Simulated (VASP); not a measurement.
# HfO2 with optB86b-vdW: from relaxation to properties, part 2 of 6

Wanted: the relaxed cell of HfO2 and its properties. The start is a computed cell from the Materials Project.

VASP 6.6.1; optB86b-vdW; plane waves and PAW (Hf_pv, O).

So far: The starting structure; Relaxing cell and atoms (optB86b-vdW).

## (2) Relaxing cell and atoms (optB86b-vdW) (continued)

Step by step:

| step | energy less that of the first step (eV) | largest force (eV/Å) | pressure (GPa) | volume (Å³) |
| --- | --- | --- | --- | --- |
| 1 | 0.0000 | 0.0773 | 2.67 | 131.46 |
| 2 | 0.0193 | 0.1477 | -4.25 | 134.97 |
| 3 | -0.0113 | 0.0355 | -0.06 | 132.77 |
| 4 | -0.0113 | 0.0348 | 0.01 | 132.75 |
| 5 | -0.0116 | 0.0232 | 0.01 | 132.74 |
| 6 | -0.0116 | 0.0372 | 0.01 | 132.74 |
| 7 | -0.0118 | 0.0171 | -0.05 | 132.74 |
| 8 | -0.0118 | 0.0185 | -0.07 | 132.74 |
| 9 | -0.0118 | 0.0189 | -0.08 | 132.74 |
| 10 | -0.0119 | 0.0158 | 0.04 | 132.66 |
| 11 | -0.0119 | 0.0152 | 0.13 | 132.61 |
| 12 | -0.0120 | 0.0139 | 0.07 | 132.63 |
| 13 | -0.0120 | 0.0165 | -0.03 | 132.66 |
| 14 | -0.0121 | 0.0131 | -0.03 | 132.65 |
| 15 | -0.0122 | 0.0177 | -0.02 | 132.64 |
| 16 | -0.0122 | 0.0063 | 0.04 | 132.60 |

| conventional cell, symmetrised | before | after | change |
| --- | --- | --- | --- |
| a (Å) | 5.219 | 5.234 | +0.3 % |
| b (Å) | 5.005 | 5.020 | +0.3 % |
| c (Å) | 5.033 | 5.046 | +0.3 % |
| volume (Å³/atom) | 10.96 | 11.05 | +0.9 % |

The atoms that moved most (Å, as changes of fractional coordinates times the final cell):

| atom | dx | dy | dz | length |
| --- | --- | --- | --- | --- |
| O11 | 0.005 | -0.008 | -0.005 | 0.011 |
| O12 | -0.005 | -0.008 | -0.005 | 0.011 |
| O6 | -0.005 | 0.008 | -0.005 | 0.011 |
| O5 | 0.005 | 0.008 | -0.005 | 0.011 |
| O7 | 0.008 | -0.007 | 0.000 | 0.010 |
| O8 | -0.008 | -0.007 | 0.000 | 0.010 |
| O10 | 0.008 | 0.007 | 0.000 | 0.010 |
| O9 | -0.008 | 0.007 | 0.000 | 0.010 |

Final coordinates:

```cif
data_structure
_symmetry_space_group_name_H-M 'P 1'
_symmetry_Int_Tables_number 1
_cell_length_a 5.2344
_cell_length_b 5.0200
_cell_length_c 5.0461
_cell_angle_alpha 90.000
_cell_angle_beta 90.000
_cell_angle_gamma 90.000
_cell_volume 132.60
loop_
_atom_site_label
_atom_site_type_symbol
_atom_site_fract_x
_atom_site_fract_y
_atom_site_fract_z
_atom_site_occupancy
Hf1 Hf 0.03332 0.26783 0.24244 1
Hf2 Hf 0.46668 0.26783 0.74244 1
Hf3 Hf 0.53332 0.73217 0.24244 1
Hf4 Hf 0.96668 0.73217 0.74244 1
O5 O 0.36885 0.07288 0.37823 1
O6 O 0.13115 0.07288 0.87823 1
O7 O 0.73540 0.45869 0.49233 1
O8 O 0.76460 0.45869 0.99233 1
O9 O 0.26460 0.54131 0.99233 1
O10 O 0.23540 0.54131 0.49233 1
O11 O 0.86885 0.92712 0.37823 1
O12 O 0.63115 0.92712 0.87823 1
```

Numbers from this step:

```
electrons                       : 88
bands                           : 56
irreducible k-points            : 27
symmetry operations             : 4
free energy (TOTEN)             : -101.1818 eV
Fermi energy                    : 3.713 eV
pressure                        : 0.04434 GPa
metallic                        : no
valence top at k                : 0, 0, 0
conduction bottom at k          : 0.2, 0.4, 0.4
least direct gap at k           : 0, 0.4, 0
SCF cycles over all ionic steps : 105
gap on the k-mesh               : 4.397 eV
least direct gap on the k-mesh  : 4.663 eV
```

It ends with a largest force of 0.006 eV/Å and a pressure of 0.04 GPa.

## (3) Single point with fields (optB86b-vdW)

A single point on the relaxed cell gives a clean self-consistent state, with density, ELF and potential written out.

Input file INCAR:

```
SYSTEM = HfO2
PREC = Accurate
ENCUT = 520
EDIFF = 1E-06
NELM = 100
ISMEAR = 0
SIGMA = 0.05
LREAL = .FALSE.
ALGO = Normal
GGA = MK
AGGAC = 0
LUSE_VDW = .TRUE.
PARAM1 = 0.1234
PARAM2 = 1
LASPH = .TRUE.
NBANDS = 56
LORBIT = 11
LWAVE = .FALSE.
LCHARG = .TRUE.
ISIF = 2
LELF = .TRUE.
LVHAR = .TRUE.
```

Input file POSCAR:

```
HfO2
1.0
    5.2344357016      0.0000000000      0.0000000000
    0.0000000000      5.0200378379      0.0000000000
    0.0000000000      0.0000000000      5.0461354710
Hf O
4 8
Direct
    0.0333159169      0.2678275176      0.2424384740
    0.4666840831      0.2678275176      0.7424384740
    0.5333159169      0.7321724824      0.2424384740
    0.9666840831      0.7321724824      0.7424384740
    0.3688506979      0.0728755055      0.3782331882
    0.1311493021      0.0728755055      0.8782331882
    0.7354006464      0.4586941776      0.4923283378
    0.7645993536      0.4586941776      0.9923283378
    0.2645993536      0.5413058224      0.9923283378
    0.2354006464      0.5413058224      0.4923283378
    0.8688506979      0.9271244945      0.3782331882
    0.6311493021      0.9271244945      0.8782331882
```

Input file KPOINTS:

```
Automatic mesh
0
Gamma
5 5 5
0 0 0
```

PAW data sets: Hf_pv and O (PBE family, release 64).

On the command line:

```
$ mpirun -np 8 vasp_std
```

Log:

```text
[banner, memory and clock lines left out]
running    8 mpi-ranks, on    1 nodes
 distrk:  each k-point on    8 cores,    1 groups
 distr:  one band on    1 cores,    8 groups

 POSCAR found type information on POSCAR HfO
 POSCAR found :  2 types and      12 ions
 [... a notice as in an earlier step ...]

 [... a notice as in an earlier step ...]

 [... a notice as in an earlier step ...]

 LDA part: xc-table for (Slater+PW92), standard interpolation
 POSCAR, INCAR and KPOINTS ok, starting setup
 FFT: planning ... GRIDC
 FFT: planning ... GRID_SOFT
 FFT: planning ... GRID
 WAVECAR not read
 entering main loop
       N       E                     dE             d eps       ncg     rms          rms(c)
DAV:   1     0.579671031530E+03    0.57967E+03   -0.50594E+04  3024   0.158E+03
DAV:   2    -0.883664882262E+02   -0.66804E+03   -0.64749E+03  3776   0.407E+02
DAV:   3    -0.122563850743E+03   -0.34197E+02   -0.34062E+02  3568   0.837E+01
DAV:   4    -0.122987110594E+03   -0.42326E+00   -0.42251E+00  3776   0.102E+01
DAV:   5    -0.122993195834E+03   -0.60852E-02   -0.60837E-02  3616   0.114E+00    0.106E+02
DAV:   6    -0.101521742724E+03    0.21471E+02   -0.10999E+02  3384   0.416E+01    0.891E+01
DAV:   7    -0.101244921453E+03    0.27682E+00   -0.55685E+00  3728   0.114E+01    0.536E+01
DAV:   8    -0.101227793189E+03    0.17128E-01   -0.55523E-01  3472   0.420E+00    0.124E+01
DAV:   9    -0.101185063695E+03    0.42729E-01   -0.18875E-01  3448   0.215E+00    0.438E+00
DAV:  10    -0.101183293177E+03    0.17705E-02   -0.12532E-02  3808   0.558E-01    0.573E-01
DAV:  11    -0.101183513397E+03   -0.22022E-03   -0.12762E-03  3656   0.186E-01    0.105E-01
DAV:  12    -0.101183547293E+03   -0.33896E-04   -0.99361E-05  3656   0.528E-02    0.136E-01
DAV:  13    -0.101183553696E+03   -0.64029E-05   -0.52123E-05  3672   0.320E-02    0.391E-02
DAV:  14    -0.101183553831E+03   -0.13506E-06   -0.62452E-06  3512   0.144E-02
   1 F= -.10118355E+03 E0= -.10118355E+03  d E =-.638320E-18
```

The job ended after 23 s (8 MPI ranks of Intel Xeon 6975P-C (Granite Rapids), shared host; peak memory 2 GiB; 2.9 min of CPU time).

From OUTCAR (step 3):

```text
  LATTYP: Found a simple orthorhombic cell.
 ALAT       =     5.0200378379
 B/A-ratio  =     1.0051986925
 C/A-ratio  =     1.0427084159

 Found     27 irreducible k-points:

   ENCUT  =  520.0 eV  38.22 Ry    6.18 a.u.   9.73  9.33  9.38*2*pi/ulx,y,z

   NELECT =      88.0000    total number of electrons

 E-fermi :   3.7141

 k-point     1 :       0.0000    0.0000    0.0000
  band No.  band energies     occupation
    ...
     40       2.4736      2.00000
     41       2.7238      2.00000
     42       3.2230      2.00000
     43       3.3343      2.00000
     44       3.4247      2.00000
     45       8.3166      0.00000
     46       8.5685      0.00000
     47       8.6518      0.00000
     48       9.0929      0.00000
     49       9.2122      0.00000
    ...

 k-point     2 :       0.2000    0.0000    0.0000
  band No.  band energies     occupation
    ...
     40       2.6074      2.00000
     41       2.7828      2.00000
     42       2.9656      2.00000
     43       3.1612      2.00000
     44       3.2343      2.00000
     45       8.3812      0.00000
     46       8.5758      0.00000
     47       8.7498      0.00000
     48       9.0544      0.00000
     49       9.2039      0.00000
    ...

Total vdW correction in eV:     14.6167467

  Total        0.0392906      0.0864778      0.0266672      0.0000000      0.0000000      0.0000000
  in kB        0.4747478      1.0449112      0.3222203      0.0000000      0.0000000      0.0000000
  external PRESSURE =       0.6139597 kB  Pullay stress =       0.0000000 kB

 POSITION                                       TOTAL-FORCE (eV/Angst)
 -----------------------------------------------------------------------------------
      0.17439      1.34450      1.22338        -0.002578      0.004905      0.002179
      2.44283      1.34450      3.74645         0.002578      0.004905      0.002179
      2.79161      3.67553      1.22338        -0.002578     -0.004905      0.002179
      5.06005      3.67553      3.74645         0.002578     -0.004905      0.002179
      1.93073      0.36584      1.90862         0.003105     -0.000928     -0.005110
      0.68649      0.36584      4.43168        -0.003105     -0.000928     -0.005110
      3.84941      2.30266      2.48436        -0.005113     -0.001389      0.002931
      4.00225      2.30266      5.00742         0.005113     -0.001389      0.002931
      1.38503      2.71738      5.00742         0.005113      0.001389      0.002931
      1.23219      2.71738      2.48436        -0.005113      0.001389      0.002931
      4.54794      4.65420      1.90862         0.003105      0.000928     -0.005110
      3.30371      4.65420      4.43168        -0.003105      0.000928     -0.005110
 -----------------------------------------------------------------------------------
    total drift:                               -0.000000      0.000000     -0.001829

  FREE ENERGIE OF THE ION-ELECTRON SYSTEM (eV)
  ---------------------------------------------------
  free  energy   TOTEN  =      -101.1835538310 eV

  energy  without entropy=     -101.1835538310  energy(sigma->0) =     -101.18355383

Total vdW correction in eV:     14.6166312

 total charge
# of ion       s       p       d       tot
------------------------------------------
    1        0.311   6.623   1.463   8.397
    2        0.311   6.623   1.463   8.397
    3        0.311   6.623   1.463   8.397
    4        0.311   6.623   1.463   8.397
    5        1.556   3.543   0.000   5.099
    6        1.556   3.543   0.000   5.099
    7        1.554   3.559   0.000   5.113
    8        1.554   3.559   0.000   5.113
    9        1.554   3.559   0.000   5.113
   10        1.554   3.559   0.000   5.113
   11        1.556   3.543   0.000   5.099
   12        1.556   3.543   0.000   5.099
--------------------------------------------------
tot         13.683  54.899   5.852  74.435

[... 6 parts as in an earlier step ...]

[... 6 further parts left out ...]
```

Numbers from this step:

```
SCF cycles          : 14
free energy (TOTEN) : -101.1836 eV
Fermi energy        : 3.714 eV
pressure            : 0.06140 GPa
```

Valence electrons inside each PAW sphere by angular momentum. Sphere charges, by row:

| atom | s (e) | p (e) | d (e) | tot (e) |
| --- | --- | --- | --- | --- |
| Hf1 | 0.311 | 6.623 | 1.463 | 8.397 |
| Hf2 | 0.311 | 6.623 | 1.463 | 8.397 |
| Hf3 | 0.311 | 6.623 | 1.463 | 8.397 |
| Hf4 | 0.311 | 6.623 | 1.463 | 8.397 |
| O5 | 1.556 | 3.543 | 0 | 5.099 |
| O6 | 1.556 | 3.543 | 0 | 5.099 |
| O7 | 1.554 | 3.559 | 0 | 5.113 |
| O8 | 1.554 | 3.559 | 0 | 5.113 |
| O9 | 1.554 | 3.559 | 0 | 5.113 |
| O10 | 1.554 | 3.559 | 0 | 5.113 |
| O11 | 1.556 | 3.543 | 0 | 5.099 |
| O12 | 1.556 | 3.543 | 0 | 5.099 |

ELF in the ac plane at fractional y = 0.073, with atoms of O within 0.2 Å of it. It is the smooth field of the valence electrons, not physical close to the nuclei.

Values, 13 rows by 14 columns, each cell a mean:
```
0.80 0.73 0.70 0.81 0.57 0.13 0.14 0.47 0.73 0.75 0.59 0.21 0.07 0.46
0.82 0.57 0.51 0.80 0.57 0.13 0.13 0.38 0.69 0.79 0.67 0.27 0.09 0.52
0.80 0.80 0.78 0.78 0.39 0.11 0.16 0.26 0.46 0.64 0.57 0.22 0.08 0.44
0.54 0.70 0.68 0.47 0.15 0.10 0.17 0.18 0.19 0.29 0.26 0.09 0.05 0.20
0.12 0.21 0.18 0.10 0.09 0.10 0.11 0.09 0.06 0.06 0.05 0.05 0.07 0.06
0.10 0.05 0.08 0.28 0.53 0.58 0.44 0.21 0.06 0.03 0.10 0.26 0.36 0.27
0.26 0.07 0.25 0.67 0.80 0.80 0.80 0.60 0.18 0.07 0.30 0.60 0.69 0.59
0.26 0.08 0.32 0.78 0.70 0.49 0.74 0.72 0.25 0.10 0.46 0.75 0.79 0.63
0.21 0.10 0.23 0.73 0.75 0.62 0.78 0.72 0.25 0.11 0.47 0.73 0.71 0.47
0.20 0.14 0.12 0.49 0.76 0.80 0.78 0.56 0.16 0.08 0.29 0.50 0.41 0.25
0.15 0.11 0.06 0.14 0.34 0.47 0.40 0.19 0.06 0.04 0.08 0.14 0.12 0.11
0.13 0.24 0.29 0.18 0.08 0.07 0.07 0.08 0.15 0.15 0.08 0.04 0.03 0.06
0.59 0.76 0.78 0.66 0.32 0.08 0.10 0.32 0.53 0.53 0.33 0.09 0.05 0.23
```
Columns run along a (5.2 Å), rows up along c (5.0 Å). Atoms in or near the plane, at fractional coordinates: O at (0.37, 0.38), O at (0.13, 0.88).

Valence density in the ac plane at fractional y = 0.073, with atoms of O within 0.2 Å of it. It is the smooth field of the valence electrons, not physical close to the nuclei.

Ten steps, logarithmic in the rise over the least value, from '0' (0.1 e/Å³) to '9' (7.0 e/Å³), each cell a mean:
```
68974123553113
79984234554213
58864344543102
34432234321001
11112232100000
00023442000121
21247764102343
32369985213555
43368985212455
43246653101344
33222321000123
23321000100001
46642002332002
```
Columns run along a (5.2 Å), rows up along c (5.0 Å). Atoms in or near the plane, at fractional coordinates: O at (0.37, 0.38), O at (0.13, 0.88).

Electrostatic potential energy in the ac plane at fractional y = 0.073, with atoms of O within 0.2 Å of it. With pseudopotentials it is smooth inside the atoms' cores, unlike the true potential.

Values in eV, 13 rows by 14 columns, each cell a mean:
```
 -8 -42 -44 -14   2   2   0   0   0   1   4   5   5   4
-17 -47 -47 -26  -1  -2  -5  -5  -4  -2   3   5   5   4
 -2 -29 -32  -8  -2  -6  -9  -9  -5  -1   3   5   5   4
  4   2   2   2  -1  -7 -10  -9  -5   0   3   4   4   4
  4   5   4   3   1  -4  -6  -6  -2   1   4   5   5   4
  4   4   4   4   2   0  -1   0   1   3   5   5   5   4
  2   2   3   2 -14 -27 -11   2   4   5   5   4   2   2
 -2  -1   1  -6 -42 -47 -37  -2   5   5   5   2  -2  -2
 -8  -7  -2  -5 -38 -48 -31   0   5   5   4   1  -3  -6
-10  -9  -5   0  -4 -10  -2   4   4   5   4   2  -2  -8
 -9  -8  -3   1   3   4   4   4   4   4   4   2  -1  -6
 -3  -3   0   3   4   4   4   4   4   5   5   3   1  -2
  0  -4  -4   2   4   4   3   3   4   4   5   5   4   2
```
Columns run along a (5.2 Å; values clipped at the 3rd and 97th percentile), rows up along c (5.0 Å). Atoms in or near the plane, at fractional coordinates: O at (0.37, 0.38), O at (0.13, 0.88).

In this run the pressure is 0.06 GPa, small enough to go on.

[end of part 2 of 6]

[Lines on the potential files, build, host, timing and source positions are cut from VASP's logs without a mark.]

[Logs are printed without paths, hosts, clocks, repeated set-up lines and the standing remarks that a program may print on its own settings, such as how far it seeks lower states.]

[Hosts, paths, dates, database ids (printed as entryN), source tags and the programs' standing remarks are cut or masked in the printed files.]

[A measured line is paired with the nearest computed mode of its activity, which favours agreement.]

[In band tables of VASP the shares of atoms and orbitals are scaled to a sum of 1 inside the atoms' spheres.]
